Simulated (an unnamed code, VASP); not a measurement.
# Sn in two plane-wave programs, part 3 of 3

Wanted: the spread between two codes on one cell, functional and k mesh. The structure shown is the end of the unnamed-code relaxation below.

VASP 6.6.1 and the unnamed code.

So far: The starting structure; the unnamed code: relaxation, r2SCAN; VASP: single point, r2SCAN.

## (3) VASP: single point, r2SCAN (continued)

Level of this step: r2SCAN; plane waves and PAW (Sn_d) (VASP).

Numbers of over 12 decimals in the logs are rounded to 6 here.

OUTCAR, selected parts (step 3):

```text
ion  position               nearest neighbor table
   1  0.500  0.500  0.500-   2 2.86   2 2.86   2 2.86   2 2.86
   2  0.750  0.750  0.750-   1 2.86   1 2.86   1 2.86   1 2.86

  LATTYP: Found a body centered tetragonal cell.
 ALAT       =     4.6028644284
 C/A-ratio  =     1.4697160774

 Subroutine GETGRP returns: Found  4 space group operations
 (whereof  2 operations were pure point group operations)

The static configuration has the point symmetry C_1h.
 The point group associated with its full space group is C_2h.

   k-points           NKPTS =   1728   k-points in BZ     NKDIM =   1728   number of bands    NBANDS=     20

   dimension x,y,z NGX =    36 NGY =   36 NGZ =   36
   dimension x,y,z NGXF=    72 NGYF=   72 NGZF=   72

   ENCUT  =  550.0 eV  40.42 Ry    6.36 a.u.   8.98  8.98  8.80*2*pi/ulx,y,z

   NELECT =      28.0000    total number of electrons

 k-points in reciprocal lattice and weights: Points of the shifted mesh
   0.04166667  0.04166667  0.04166667       0.001
   0.04166667  0.04166667  0.12500000       0.001
   0.04166667  0.04166667  0.20833333       0.001
   0.04166667  0.04166667  0.29166667       0.001
   0.04166667  0.04166667  0.37500000       0.001
   0.04166667  0.04166667  0.45833333       0.001
   0.04166667  0.04166667  0.54166667       0.001
   0.04166667  0.04166667  0.62500000       0.001
   0.04166667  0.04166667  0.70833333       0.001
[...]
0.95833333  0.95833333  0.87500000       0.001
   0.95833333  0.95833333  0.95833333       0.001

 average (electrostatic) potential at core
       1-107.4684       2-107.4684

 E-fermi :   5.1256

 k-point     1 :       0.0417    0.0417    0.0417
  band No.  band energies     occupation
    ...
      9     -16.8713      2.00000
     10     -16.8649      2.00000
     11      -5.7076      2.00000
     12       4.0271      2.00000
     13       4.9329      2.00000
     14       5.1404      0.16370
     15       5.3431      0.00000
     16       7.2971      0.00000
     17       7.2995      0.00000
     18       7.4823      0.00000
    ...

 k-point     2 :       0.0417    0.0417    0.1250
  band No.  band energies     occupation
    ...
     10     -16.8556      2.00000
     11      -5.6158      2.00000
     12       3.1694      2.00000
     13       4.5330      2.00000
     14       5.0784      1.99999
     15       5.7885      0.00000
     16       7.3980      0.00000
     17       7.4204      0.00000
     18       8.0532      0.00000
     19      10.9750      0.00000
    ...

 k-point     3 :       0.0417    0.0417    0.2083
  band No.  band energies     occupation
    ...
     10     -16.8425      2.00000
     11      -5.3926      2.00000
     12       1.9304      2.00000
     13       4.1865      2.00000
     14       4.8179      2.00000
     15       5.8052      0.00000
     16       7.7612      0.00000
     17       7.9101      0.00000
     18       8.8909      0.00000
     19      11.6712      0.00000
    ...

  Total       -0.0404307     -0.0404307     -0.6913672     -0.0053980     -0.0122423     -0.0122423
  in kB       -0.9039281     -0.9039281    -15.4572186     -0.1206862     -0.2737061     -0.2737066
  external PRESSURE =      -5.7550249 kB  Pullay stress =       0.0000000 kB

  energy-cutoff  :      550.00
  volume of cell :       71.66
      direct lattice vectors                 reciprocal lattice vectors
     0.000000000  3.254716650  3.382451926    -0.153623204  0.153623204  0.147821761
     3.254716650  0.000000000  3.382451926     0.153623204 -0.153623204  0.147821761
     3.254716650  3.254716650  0.000000000     0.153623204  0.153623204 -0.147821761

 POSITION                                       TOTAL-FORCE (eV/Angst)
 -----------------------------------------------------------------------------------
      3.25436      3.25436      3.38234         0.000346      0.000346     -0.000179
      4.88243      4.88243      5.07379        -0.000346     -0.000346      0.000179
 -----------------------------------------------------------------------------------
    total drift:                               -0.000000     -0.000000     -0.000000

  FREE ENERGIE OF THE ION-ELECTRON SYSTEM (eV)
  ---------------------------------------------------
  free  energy   TOTEN  =       -49.4875029766 eV

  energy  without entropy=      -49.4874955489  energy(sigma->0) =      -49.48749926

 total charge
# of ion       s       p       d       tot
------------------------------------------
    1        1.131   1.229   9.959  12.319
    2        1.131   1.229   9.959  12.319
--------------------------------------------------
tot          2.263   2.458  19.918  24.639

[... 3 further parts left out ...]
```

The run ends at a pressure of -0.58 GPa, with forces up to 5.2e-4 eV/Å.

## (4) Comparison

Known differences besides the potentials themselves: VASP keeps PBE cores, the unnamed code makes them for the functional; the cutoff is 500 eV in the unnamed code and 550 eV in VASP; the unnamed code's pressure holds a Pulay correction, VASP's none. Total energies have different zeros and are not compared.

Compared:

```tsv
quantity	unnamed code	VASP	difference
pressure (GPa)	-0.49	-0.58	+0.09
```

## (5) Summary of results

| Quantity | Value |
| --- | --- |
| difference in pressure (single point, r2SCAN) | 0.090 GPa |

**Reading.** The difference in pressure is 0.090 GPa (single point, r2SCAN), within the 1 GPa picked in this series as the mark of a large difference. How closely two codes agree says nothing of how well the functional describes the real material.

Measured cost of the runs behind these results (r2SCAN, Sn, 2 atoms, k-mesh 12×12×12), on shared hosts:

| program | run | cutoff | hardware | wall time |
| --- | --- | --- | --- | --- |
| VASP | SCF | 550 eV | 2 MPI ranks of AMD EPYC 9R45 (Zen 5) | not given |
| unnamed code | cell relaxation | 500 eV | 4 threads of AMD EPYC 7B13 (Zen 3) | 65 s |

[Lines on the potential files, build, host, timing and source positions are cut from VASP's logs without a mark.]

[Logs are printed without paths, hosts, clocks, repeated set-up lines and the standing remarks that a program may print on its own settings, such as how far it seeks lower states.]

[Hosts, paths, dates, database ids (printed as entryN), source tags and the programs' standing remarks are cut or masked in the printed files.]

[VASP runs that did not converge can be left out without a line of their own.]
